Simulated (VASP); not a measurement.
# Ca3PbO (P4/mmm) in VASP: further runs

Runs on Ca3PbO. Level: PBEsol. Tasks: single point.

Everything below comes from runs of VASP 6.6.1. Logs are shortened: lines on timing, memory, paths and dates and some standing lists are left out, and cuts for length are marked.

### 1 The cell of the first run

The structure is tetragonal, space group P4/mmm (No. 123). The conventional cell has a = 4.992 Å, b = 4.992 Å, c = 4.920 Å, α = 90.00°, β = 90.00°, γ = 90.00°. Within 3.3 Å of Ca (site symmetry mmm) lie 2 O at 2.50 Å. Within 3.2 Å of Ca (site symmetry 4/mmm) lie 2 O at 2.46 Å. Within 4.6 Å of Pb (site symmetry 4/mmm) lie 12 Ca at 3.50 to 3.53 Å and 8 O at 4.30 Å. Within 3.2 Å of O (site symmetry 4/mmm) lie 6 Ca at 2.46 to 2.50 Å.

### 2 Single point, PBEsol (strain +0.030 along x and y, +0.015 along z)

Input file INCAR:

```
SYSTEM = Ca3PbO
  PREC = Accurate
  ENCUT = 520
  EDIFF = 1E-7
  ISMEAR = 0
  SIGMA = 0.15
  LREAL = .False.
  LASPH = .True.
  NELM = 100
  ALGO = Normal
  ISIF = 2
  LWAVE = .False.
  LCHARG = .False.
  GGA = PS
  NBANDS = 33
```

Input file KPOINTS:

```
regular mesh
0
Gamma
  10 10 10
  0 0 0
```

Input file POSCAR:

```
Ca3PbO
1.0
    4.9924100000      0.0000000000      0.0000000000
    0.0000000000      4.9924100000      0.0000000000
    0.0000000000      0.0000000000      4.9197050000
Ca Pb O
3 1 1
Direct
    0.0000000000      0.5000000000      0.5000000000
    0.5000000000      0.0000000000      0.5000000000
    0.5000000000      0.5000000000      0.0000000000
    0.0000000000      0.0000000000      0.0000000000
    0.5000000000      0.5000000000      0.5000000000
```

Potentials or basis: VASP PAW PBE potentials, release 64 (Ca_sv, Pb_d, O).

Started as:

```console
$ cat potpaw_PBE.64/Ca_sv/POTCAR potpaw_PBE.64/Pb_d/POTCAR potpaw_PBE.64/O/POTCAR > POTCAR
$ mpirun -np 1 vasp_std > vasp.out
```

OUTCAR:

```text
SYSTEM = Ca3PbO
   PREC = Accurate
   ENCUT = 520
   EDIFF = 1E-7
   ISMEAR = 0
   LREAL = .False.
   LASPH = .True.
   NELM = 100
   ISIF = 2
   GGA = PS

 ion  position               nearest neighbor table
   1  0.000  0.500  0.500-   5 2.50   5 2.50   4 3.50   4 3.50   4 3.50   4 3.50
   2  0.500  0.000  0.500-   5 2.50   5 2.50   4 3.50   4 3.50   4 3.50   4 3.50
   3  0.500  0.500  0.000-   5 2.46   5 2.46   4 3.53   4 3.53   4 3.53   4 3.53
   4  0.000  0.000  0.000-   1 3.50   2 3.50   1 3.50   2 3.50   1 3.50   1 3.50   2 3.50   2 3.50
                             3 3.53   3 3.53   3 3.53   3 3.53
   5  0.500  0.500  0.500-   3 2.46   3 2.46   1 2.50   2 2.50   2 2.50   1 2.50

  LATTYP: Found a simple tetragonal cell.
 ALAT       =     4.9924100000
 C/A-ratio  =     0.9854368932

  Lattice vectors:

 A1 = (   4.9924100000,   0.0000000000,   0.0000000000)
 A2 = (   0.0000000000,   4.9924100000,   0.0000000000)
 A3 = (   0.0000000000,   0.0000000000,   4.9197050000)

Analysis of symmetry for initial positions (statically):
=====================================================================
 Subroutine PRICEL returns:
 Original cell was already a primitive cell.

 Routine SETGRP: Setting up the symmetry group for a
 simple tetragonal supercell.

 Subroutine GETGRP returns: Found 16 space group operations
 (whereof 16 operations were pure point group operations)
 out of a pool of 16 trial point group operations.

The static configuration has the point symmetry D_4h.

Analysis of symmetry for dynamics (positions and initial velocities):
=====================================================================
 Subroutine PRICEL returns:
 Original cell was already a primitive cell.

 Routine SETGRP: Setting up the symmetry group for a
 simple tetragonal supercell.

 Subroutine GETGRP returns: Found 16 space group operations
 (whereof 16 operations were pure point group operations)
 out of a pool of 16 trial point group operations.

The dynamic configuration has the point symmetry D_4h.

 Subroutine INISYM returns: Found 16 space group operations
 (whereof 16 operations are pure point group operations),
 and found     1 'primitive' translations

----------------------------------------------------------------------------------------

                                     Primitive cell

  volume of cell :     122.6195

  direct lattice vectors                    reciprocal lattice vectors
[... 95 lines left out ...]
   EDIFFG = 0.1E-05   stopping-criterion for IOM
   NSW    =      0    number of steps for IOM
   IBRION =     -1    ionic relax: 0-MD 1-quasi-New 2-CG
   NFREE  =      0    steps in history (QN), initial steepest desc. (CG)
   ISIF   =      2    stress and relaxation
   ISYM   =      2    0-nonsym 1-usesym 2-fastsym
   POTIM  = 0.5000    time-step for ionic-motion
   TEBEG  =    0.0;   TEEND  =   0.0 temperature during run
   PSTRESS=    0.0 pullay stress
   NELECT =      50.0000    total number of electrons
   NUPDOWN=      -1.0000    fix difference up-down
   EMIN   =  10.00;   EMAX   =-10.00  energy-range for DOS
   EFERMI =   0.00;   METHOD = LEGACY
   ISMEAR =     0;   SIGMA  =   0.15  broadening in eV -4-tet -1-fermi 0-gaus
   EFERMI_NEDOS =   21; number of points for ismear=-14 and -15
   IALGO  =     38    algorithm
   IMIX   =      4    mixing-type and parameters
     AMIX     =   0.40;   BMIX     =  1.00
     AMIX_MAG =   1.60;   BMIX_MAG =  1.00
  volume/ion in A,a.u.               =      24.52       165.50
  Fermi-wavevector in a.u.,A,eV,Ry     =   1.213980  2.294090 20.051562  1.473748
  Thomas-Fermi vector in A             =   2.349415
   LORBIT       =      0    0 simple, 1 ext, 2 COOP (PROOUT), +10 PAW based schemes
   GGA     = PS    functional components
   LHFCALC =     F    Hartree Fock is set to
   AEXX    =    0.0000 exact exchange contribution
   IVDW    =     0    specifies the selected vdW correction
   LEPSILON=     F    determine dielectric tensor
   LRPA    =     F    only Hartree local field effects (RPA)
 non-spin polarized calculation
 Gauss-broadening in eV      SIGMA  =   0.15
  energy-cutoff  :      520.00
  volume of cell :      122.62
 maximum number of plane-waves:      3338
 NGX is ok and might be reduce to    40
   NGX = 19   NGY = 19   NGZ = 19

 number of electron      49.9999997 magnetization

 Free energy of the ion-electron system (eV)
  ---------------------------------------------------
  ext. energy  EPLUGINS =         0.00000000
  ---------------------------------------------------
  free energy    TOTEN  =       -23.56747833 eV

  energy without entropy =      -23.56600851  energy(sigma->0) =      -23.56674342

 E-fermi :   4.6459     XC(G=0):  -9.5506

 val. band max:        4.6316184030   @ k =   0.0000   0.0000   0.0000
 cond. band min:       4.6738063429   @ k =   0.0000   0.0000   0.0000
 fundamental gap:      0.0421879399
 Fermi energy:         4.6459294131

 k-point     1 :       0.0000    0.0000    0.0000
  band No.  band energies     occupation
      1     -36.8121      2.00000
      2     -36.7583      2.00000
      3     -36.7407      2.00000
      4     -18.0484      2.00000
      5     -18.0484      2.00000
      6     -18.0425      2.00000
[... 853 lines left out ...]
     32       7.8088      0.00000
     33       8.1931      0.00000

 [... further k-points ...]

------------------------ aborting loop because EDIFF is reached ----------------------------------------

  FORCE on cell =-STRESS in cart. coord.  units (eV):
  Direction    XX          YY          ZZ          XY          YZ          ZX
  --------------------------------------------------------------------------------------
  -------------------------------------------------------------------------------------
  Total       -3.7265358     -3.7265358     -3.0828176      0.0000000      0.0000000     -0.0000000
  in kB      -48.6918560    -48.6918560    -40.2808721      0.0000000      0.0000000     -0.0000000
  external PRESSURE =     -45.8881947 kB  Pullay stress =       0.0000000 kB

 VOLUME and BASIS-vectors are now :
 -----------------------------------------------------------------------------
  energy-cutoff  :      520.00
  volume of cell :      122.62
      direct lattice vectors                 reciprocal lattice vectors
     4.992410000  0.000000000  0.000000000     0.200304062  0.000000000  0.000000000
     0.000000000  4.992410000  0.000000000     0.000000000  0.200304062  0.000000000
     0.000000000  0.000000000  4.919705000     0.000000000  0.000000000  0.203264220

 POSITION                                       TOTAL-FORCE (eV/Angst)
 -----------------------------------------------------------------------------------
      0.00000      2.49620      2.45985         0.000000      0.000000      0.000000
      2.49620      0.00000      2.45985         0.000000      0.000000      0.000000
      2.49620      2.49620      0.00000         0.000000      0.000000      0.000000
      0.00000      0.00000      0.00000         0.000000      0.000000      0.000000
      2.49620      2.49620      2.45985         0.000000      0.000000      0.000000
 -----------------------------------------------------------------------------------
    total drift:                                0.000000      0.000000     -0.000000

  FREE ENERGIE OF THE ION-ELECTRON SYSTEM (eV)
  ---------------------------------------------------
  free  energy   TOTEN  =       -23.5674783299 eV

  energy  without entropy=      -23.5660085130  energy(sigma->0) =      -23.56674342
```

OSZICAR:

```text
N       E                     dE             d eps       ncg     rms          rms(c)
DAV:   1     0.576557344861E+03    0.57656E+03   -0.24415E+04  8316   0.155E+03
DAV:   2     0.301478878100E+02   -0.54641E+03   -0.52951E+03  8606   0.462E+02
DAV:   3    -0.222477624141E+02   -0.52396E+02   -0.51781E+02 13463   0.135E+02
DAV:   4    -0.253765250303E+02   -0.31288E+01   -0.30986E+01 12734   0.293E+01
DAV:   5    -0.256084137232E+02   -0.23189E+00   -0.23169E+00 13721   0.668E+00    0.976E+00
DAV:   6    -0.236952967139E+02    0.19131E+01   -0.12243E+01 11913   0.149E+01    0.500E+00
DAV:   7    -0.236119245724E+02    0.83372E-01   -0.13367E+00 10967   0.549E+00    0.258E+00
DAV:   8    -0.235707062488E+02    0.41218E-01   -0.21942E-01 10292   0.306E+00    0.553E-01
DAV:   9    -0.235667959062E+02    0.39103E-02   -0.51776E-02 13411   0.939E-01    0.207E-01
DAV:  10    -0.235673850846E+02   -0.58918E-03   -0.79117E-03 11619   0.418E-01    0.504E-02
DAV:  11    -0.235675627382E+02   -0.17765E-03   -0.88705E-04 11428   0.150E-01    0.710E-02
DAV:  12    -0.235674745552E+02    0.88183E-04   -0.46408E-04 10653   0.788E-02    0.858E-03
DAV:  13    -0.235674780927E+02   -0.35374E-05   -0.32737E-05 12277   0.287E-02    0.312E-03
DAV:  14    -0.235674785432E+02   -0.45047E-06   -0.33659E-06 12655   0.724E-03    0.153E-03
DAV:  15    -0.235674783480E+02    0.19520E-06   -0.22068E-07  9423   0.241E-03    0.630E-04
DAV:  16    -0.235674783299E+02    0.18038E-07   -0.45446E-08  7213   0.112E-03
   1 F= -.23567478E+02 E0= -.23566743E+02  d E =-.146982E-02
```

stdout:

```text
POSCAR found type information on POSCAR CaPbO
 POSCAR found :  3 types and       5 ions
 scaLAPACK will be used
 -----------------------------------------------------------------------------
|                                                                             |
|                                                                             |
|     You enforced a specific xc type in the INCAR file but a different       |
|     I HOPE YOU KNOW WHAT YOU ARE DOING!                                     |
|                                                                             |
 -----------------------------------------------------------------------------

 LDA part: xc-table for (Slater+PW92), standard interpolation
 POSCAR, INCAR and KPOINTS ok, starting setup
 FFT: planning ... GRIDC
 FFT: planning ... GRID_SOFT
 FFT: planning ... GRID
 WAVECAR not read
 entering main loop
```

Wall time 14 min (1 thread of Intel Xeon 8259CL, shared host); peak memory 0.59 GiB.

What came out:

| Quantity | Value |
| --- | --- |
| Free energy | -23.5675 eV |
| Pressure | -4.6 GPa |
| Band gap on the k mesh | 0.04 eV |

Caveat: the cell differs from its parent crystal (strain +0.030 along x and y, +0.015 along z); the cell stands under tension; the PAW data sets were made with another functional, which shifts forces and pressure a little; spin-orbit coupling is left out, which moves the levels of the heavy elements.

(Part 1 of 2 ends here.)

The gap in the log of VASP goes by the Fermi energy; the results here count the filled bands.